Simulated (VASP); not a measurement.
# Ta2O5 (I-42m) in VASP: a series of runs, part 2 of 2

VASP 6.6.1. Earlier steps stand in the parts before.

## 3. Single point, PBEsol (atoms displaced along a vibrational mode)

INCAR reads:

```
SYSTEM = Ta2O5
  PREC = Accurate
  ENCUT = 520
  EDIFF = 1E-7
  ISMEAR = 0
  SIGMA = 0.05
  LREAL = .False.
  LASPH = .True.
  NELM = 80
  ALGO = Normal
  ISIF = 2
  LWAVE = .False.
  LCHARG = .False.
  GGA = PS
  NBANDS = 35
```

KPOINTS reads:

```
regular mesh
0
Gamma
  8 8 8
  0 0 0
```

POSCAR reads:

```
Ta2O5
1.0
   -2.6205160423      2.6205160423      4.7884217886
    2.6205160423     -2.6205160423      4.7884217886
    2.6205160423      2.6205160423     -4.7884217886
Ta O
2 5
Direct
    0.1967529825      0.1967529825      0.0000000000
    0.8032470175      0.8032470175      0.0000000000
    0.0000000000      0.0000000000      0.0000000000
    0.4837703469     -0.0499592674      0.0000000000
   -0.0499592674      0.4837703469      0.0000000000
    0.0499592674      0.0499592674      0.5337296143
    0.5162296531      0.5162296531      0.4662703857
```

Potentials or basis: VASP PAW PBE potentials, release 64 (Ta_pv, O).

The run is started by

```console
cat potpaw_PBE.64/Ta_pv/POTCAR potpaw_PBE.64/O/POTCAR > POTCAR
mpirun -np 1 vasp_std > vasp.out
```

OUTCAR:

```text
SYSTEM = Ta2O5
   PREC = Accurate
   ENCUT = 520
   EDIFF = 1E-7
   ISMEAR = 0
   LREAL = .False.
   LASPH = .True.
   NELM = 80
   ISIF = 2
   GGA = PS

 ion  position               nearest neighbor table
   1  0.197  0.197  0.000-   3 1.88   6 1.92   7 1.92   4 1.99   5 1.99
   2  0.803  0.803  0.000-   3 1.88   4 1.92   5 1.92   6 1.99   7 1.99
   3  0.000  0.000  0.000-   1 1.88   2 1.88
   4  0.484  0.950  0.000-   2 1.92   1 1.99
   5  0.950  0.484  0.000-   2 1.92   1 1.99
   6  0.050  0.050  0.534-   1 1.92   2 1.99
   7  0.516  0.516  0.466-   1 1.92   2 1.99

  LATTYP: Found a body centered tetragonal cell.
 ALAT       =     5.2410320846
 C/A-ratio  =     1.8272819976

  Lattice vectors:

 A1 = (  -2.6205160423,   2.6205160423,   4.7884217886)
 A2 = (   2.6205160423,  -2.6205160423,   4.7884217886)
 A3 = (   2.6205160423,   2.6205160423,  -4.7884217886)

Analysis of symmetry for initial positions (statically):
=====================================================================
 Subroutine PRICEL returns:
 Original cell was already a primitive cell.

 Routine SETGRP: Setting up the symmetry group for a
 body centered tetragonal supercell.

 Subroutine GETGRP returns: Found  8 space group operations
 (whereof  8 operations were pure point group operations)
 out of a pool of 16 trial point group operations.

The static configuration has the point symmetry D_2d.

Analysis of symmetry for dynamics (positions and initial velocities):
=====================================================================
 Subroutine PRICEL returns:
 Original cell was already a primitive cell.

 Routine SETGRP: Setting up the symmetry group for a
 body centered tetragonal supercell.

[... 128 lines left out ...]
   EFERMI =   0.00;   METHOD = LEGACY
   ISMEAR =     0;   SIGMA  =   0.05  broadening in eV -4-tet -1-fermi 0-gaus
   EFERMI_NEDOS =   21; number of points for ismear=-14 and -15
   IALGO  =     38    algorithm
   IMIX   =      4    mixing-type and parameters
     AMIX     =   0.40;   BMIX     =  1.00
     AMIX_MAG =   1.60;   BMIX_MAG =  1.00
  volume/ion in A,a.u.               =      18.79       126.80
  Fermi-wavevector in a.u.,A,eV,Ry     =   1.201528  2.270559 19.642320  1.443670
  Thomas-Fermi vector in A             =   2.337334
   LORBIT       =      0    0 simple, 1 ext, 2 COOP (PROOUT), +10 PAW based schemes
   GGA     = PS    functional components
   LHFCALC =     F    Hartree Fock is set to
   AEXX    =    0.0000 exact exchange contribution
   IVDW    =     0    specifies the selected vdW correction
   LEPSILON=     F    determine dielectric tensor
   LRPA    =     F    only Hartree local field effects (RPA)
 non-spin polarized calculation
 Gauss-broadening in eV      SIGMA  =   0.05
  energy-cutoff  :      520.00
  volume of cell :      131.53
 maximum number of plane-waves:      3568
 NGX is ok and might be reduce to    48
   NGX = 23   NGY = 23   NGZ = 23

 number of electron      51.9999999 magnetization

 Free energy of the ion-electron system (eV)
  ---------------------------------------------------
  ext. energy  EPLUGINS =         0.00000000
  ---------------------------------------------------
  free energy    TOTEN  =       -70.29202142 eV

  energy without entropy =      -70.29202142  energy(sigma->0) =      -70.29202142

 E-fermi :  -0.4653     XC(G=0):  -8.2816

 val. band max:       -0.6643646922   @ k =   0.5000   0.5000   0.5000
 cond. band min:       1.3416595495   @ k =   0.0000   0.0000   0.0000
 fundamental gap:      2.0060242417
 Fermi energy:        -0.4652992736

 k-point     1 :       0.0000    0.0000    0.0000
  band No.  band energies     occupation
      1     -35.5617      2.00000
      2     -35.4569      2.00000
      3     -35.3441      2.00000
      4     -35.3441      2.00000
      5     -35.2260      2.00000
      6     -35.2260      2.00000
[... 901 lines left out ...]
     34       5.6323      0.00000
     35       6.3320      0.00000

 [... further k-points ...]
[... 5 lines left out ...]
  --------------------------------------------------------------------------------------
  -------------------------------------------------------------------------------------
  Total       -5.8076445     -5.8076445     -0.3509971      0.0000000      0.0000000      0.0000000
  in kB      -70.7431789    -70.7431789     -4.2755112      0.0000000      0.0000000      0.0000000
  external PRESSURE =     -48.5872897 kB  Pullay stress =       0.0000000 kB

 VOLUME and BASIS-vectors are now :
 -----------------------------------------------------------------------------
  energy-cutoff  :      520.00
  volume of cell :      131.53
      direct lattice vectors                 reciprocal lattice vectors
    -2.620516042  2.620516042  4.788421789     0.000000000  0.190802114  0.104418537
     2.620516042 -2.620516042  4.788421789     0.190802114  0.000000000  0.104418537
     2.620516042  2.620516042 -4.788421789     0.190802114  0.190802114  0.000000000

 POSITION                                       TOTAL-FORCE (eV/Angst)
 -----------------------------------------------------------------------------------
      0.00000      0.00000      1.88427        -0.000000     -0.000000      1.307102
      0.00000      0.00000      7.69257        -0.000000     -0.000000     -1.307102
      0.00000      0.00000      0.00000        -0.000000     -0.000000      0.000000
      1.22187     -1.22187      6.86569        -0.089338      0.089338      0.025751
     -1.22187      1.22187      6.86569         0.089338     -0.089338      0.025751
      1.39865      1.39865     -2.07727         0.089338      0.089338     -0.025751
      1.22187      1.22187      2.71115        -0.089338     -0.089338     -0.025751
 -----------------------------------------------------------------------------------
    total drift:                                0.000000      0.000000      0.000000

  FREE ENERGIE OF THE ION-ELECTRON SYSTEM (eV)
  ---------------------------------------------------
  free  energy   TOTEN  =       -70.2920214176 eV

  energy  without entropy=      -70.2920214176  energy(sigma->0) =      -70.29202142
```

OSZICAR:

```text
N       E                     dE             d eps       ncg     rms          rms(c)
DAV:   1     0.437064843013E+03    0.43706E+03   -0.27894E+04  4210   0.140E+03
DAV:   2    -0.533218648252E+02   -0.49039E+03   -0.47675E+03  5273   0.382E+02
DAV:   3    -0.841011191489E+02   -0.30779E+02   -0.30613E+02  4666   0.976E+01
DAV:   4    -0.845634690362E+02   -0.46235E+00   -0.46099E+00  5345   0.130E+01
DAV:   5    -0.845708753830E+02   -0.74063E-02   -0.74031E-02  4938   0.162E+00    0.492E+01
DAV:   6    -0.708492981237E+02    0.13722E+02   -0.65642E+01  4889   0.497E+01    0.180E+01
DAV:   7    -0.704314500075E+02    0.41785E+00   -0.44585E+00  4840   0.124E+01    0.130E+01
DAV:   8    -0.703093761074E+02    0.12207E+00   -0.63048E-01  5133   0.655E+00    0.328E+00
DAV:   9    -0.702892836875E+02    0.20092E-01   -0.51154E-02  4924   0.178E+00    0.601E-01
DAV:  10    -0.702908229993E+02   -0.15393E-02   -0.14992E-02  4903   0.750E-01    0.174E-01
DAV:  11    -0.702914509998E+02   -0.62800E-03   -0.98335E-04  5084   0.220E-01    0.623E-02
DAV:  12    -0.702918597879E+02   -0.40879E-03   -0.18803E-04  4669   0.761E-02    0.279E-02
DAV:  13    -0.702920139802E+02   -0.15419E-03   -0.15958E-04  5000   0.823E-02    0.116E-02
DAV:  14    -0.702920192599E+02   -0.52796E-05   -0.93597E-06  5316   0.220E-02    0.512E-03
DAV:  15    -0.702920215133E+02   -0.22534E-05   -0.26927E-06  4608   0.897E-03    0.416E-03
DAV:  16    -0.702920214176E+02    0.95719E-07   -0.18721E-07  4412   0.265E-03
   1 F= -.70292021E+02 E0= -.70292021E+02  d E =-.182870E-10
```

Run time: 3.6 min. Hardware: 1 thread of Intel Xeon 6975P-C (Granite Rapids), shared host; peak memory 0.43 GiB.

What came out:

* Free energy: -70.2920 eV
* Pressure: -4.9 GPa
* Largest force: 1.307 eV/Å
* Band gap on the k mesh: 2.01 eV (least direct gap 2.03 eV)

Forces on the atoms (eV/Å):
```
Ta   0.000  0.000  1.307
Ta   0.000  0.000 -1.307
O    0.000  0.000  0.000
O   -0.089  0.089  0.026
O    0.089 -0.089  0.026
O    0.089  0.089 -0.026
O   -0.089 -0.089 -0.026
```

Levels at points of the mesh, in eV from the valence-band top:
```
           k point  band 24  band 25  band 26  band 27  band 28  band 29
(0.00, 0.00, 0.00)    -1.00    -1.00    -0.02     2.01     3.45     3.45
(0.50, 0.00, 0.00)    -1.53    -0.62    -0.58     3.06     3.11     4.19
(0.50, 0.50, 0.00)    -2.14    -1.28    -1.25     3.18     4.23     4.66
(0.50, 0.50, 0.50)    -1.05    -1.05     0.00     2.12     4.16     4.16
```

Caveat: the cell differs from its parent crystal (atoms displaced along a vibrational mode); the stress differs along the axes, from -7 to -0 GPa; the PAW data sets were made with another functional, which shifts forces and pressure a little; spin-orbit coupling is left out, which moves the levels of the heavy elements. A k mesh can miss the band edges.

## 4. Single point, PBEsol (atoms displaced along a vibrational mode, the cell strained)

INCAR reads:

```
PREC = Accurate ; ENCUT = 520
EDIFF = 1E-6 ; ISMEAR = 0
SIGMA = 0.05 ; LREAL = F
LASPH = T ; NELM = 60
ALGO = Normal ; ISIF = 2
LWAVE = F ; LCHARG = F
GGA = PS ; NBANDS = 35
```

KPOINTS reads:

```
regular mesh
0
Gamma
  8 8 8
```

POSCAR reads:

```
Ta2O5
1.0
   -2.6553689057      2.6553689057      4.7884217886
    2.6553689057     -2.6553689057      4.7884217886
    2.6553689057      2.6553689057     -4.7884217886
Ta O
2 5
Direct
    0.1967529825      0.1967529825      0.0000000000
    0.8032470175      0.8032470175      0.0000000000
    0.0000000000      0.0000000000      0.0000000000
    0.4756579021     -0.0749315692      0.0000000000
   -0.0749315692      0.4756579021      0.0000000000
    0.0749315692      0.0749315692      0.5505894714
    0.5243420979      0.5243420979      0.4494105286
```

The run is started by

```console
cat potpaw_PBE.64/Ta_pv/POTCAR potpaw_PBE.64/O/POTCAR > POTCAR
mpirun -np 1 vasp_std > vasp.out
```

Wall time 3.4 min (1 thread of Intel Xeon 6975P-C (Granite Rapids), shared host); peak memory 0.44 GiB.

The run converged. Its results:

```yaml
Free_energy: -69.7492 eV
Pressure: -13.5 GPa
Largest_force: 2.866 eV/Å
Band_gap_on_the_k_mesh: 2.20 eV (least direct gap 2.24 eV)
```

Forces on the atoms (eV/Å):
```
Ta   0.000  0.000  2.866
Ta   0.000  0.000 -2.866
O    0.000  0.000  0.000
O   -0.156  0.156  1.022
O    0.156 -0.156  1.022
O    0.156  0.156 -1.022
O   -0.156 -0.156 -1.022
```

Stress tensor (GPa, compression positive):
```
-17.75   0.00   0.00
  0.00 -17.75   0.00
  0.00   0.00  -4.90
```

Levels at points of the mesh, in eV from the valence-band top:
```
           k point  band 22  band 23  band 24  band 25  band 26  band 27  band 28  band 29  band 30  band 31
(0.00, 0.00, 0.00)    -1.64    -1.64    -0.63    -0.63    -0.05     2.20     4.04     4.04     4.42     4.68
(0.50, 0.00, 0.00)    -1.85    -1.13    -1.10    -0.48    -0.41     2.96     3.08     4.06     4.37     4.77
(0.50, 0.50, 0.00)    -1.99    -1.83    -1.81    -0.68    -0.68     3.68     3.79     4.34     4.41     4.87
(0.50, 0.50, 0.50)    -1.31    -1.31    -0.74    -0.74     0.00     2.31     3.65     3.65     5.00     5.67
```

Caveat: the cell differs from its parent crystal (atoms displaced along a vibrational mode, the cell strained); the stress differs along the axes, from -18 to -5 GPa; the PAW data sets were made with another functional, which shifts forces and pressure a little; spin-orbit coupling is left out, which moves the levels of the heavy elements.

## 5. Overview

```tsv
cell	gap on the mesh (eV)	pressure (GPa)	largest force (eV/Å)
a = 6.055 Å, angles 128.7, 128.7, 75.5°, 7 atoms, atomic positions A	1.72	-0.7	0.38
a = 6.055 Å, angles 128.7, 128.7, 75.5°, 7 atoms, atomic positions B	2.01	-4.9	1.31
a = 6.085 Å, angles 128.3, 128.3, 76.2°, 7 atoms, atomic positions C	2.20	-13.5	2.87
```

Alike in all rows: task single point; level PBEsol; potentials or basis VASP PAW PBE potentials, release 64 (Ta_pv, O); no spin polarisation; k mesh 8 × 8 × 8; cutoff (eV) 520; smearing gaussian 0.05 eV.

Caveats: the PAW data sets were made with another functional, which shifts forces and pressure a little; spin-orbit coupling is left out, which moves the levels of the heavy elements; the stress differs along the axes, from -7 to -0 GPa (at least some runs); the stress differs along the axes, from -18 to -5 GPa (at least some runs).

Total energies depend on the potentials used, so only differences within one code and one set of settings carry meaning.
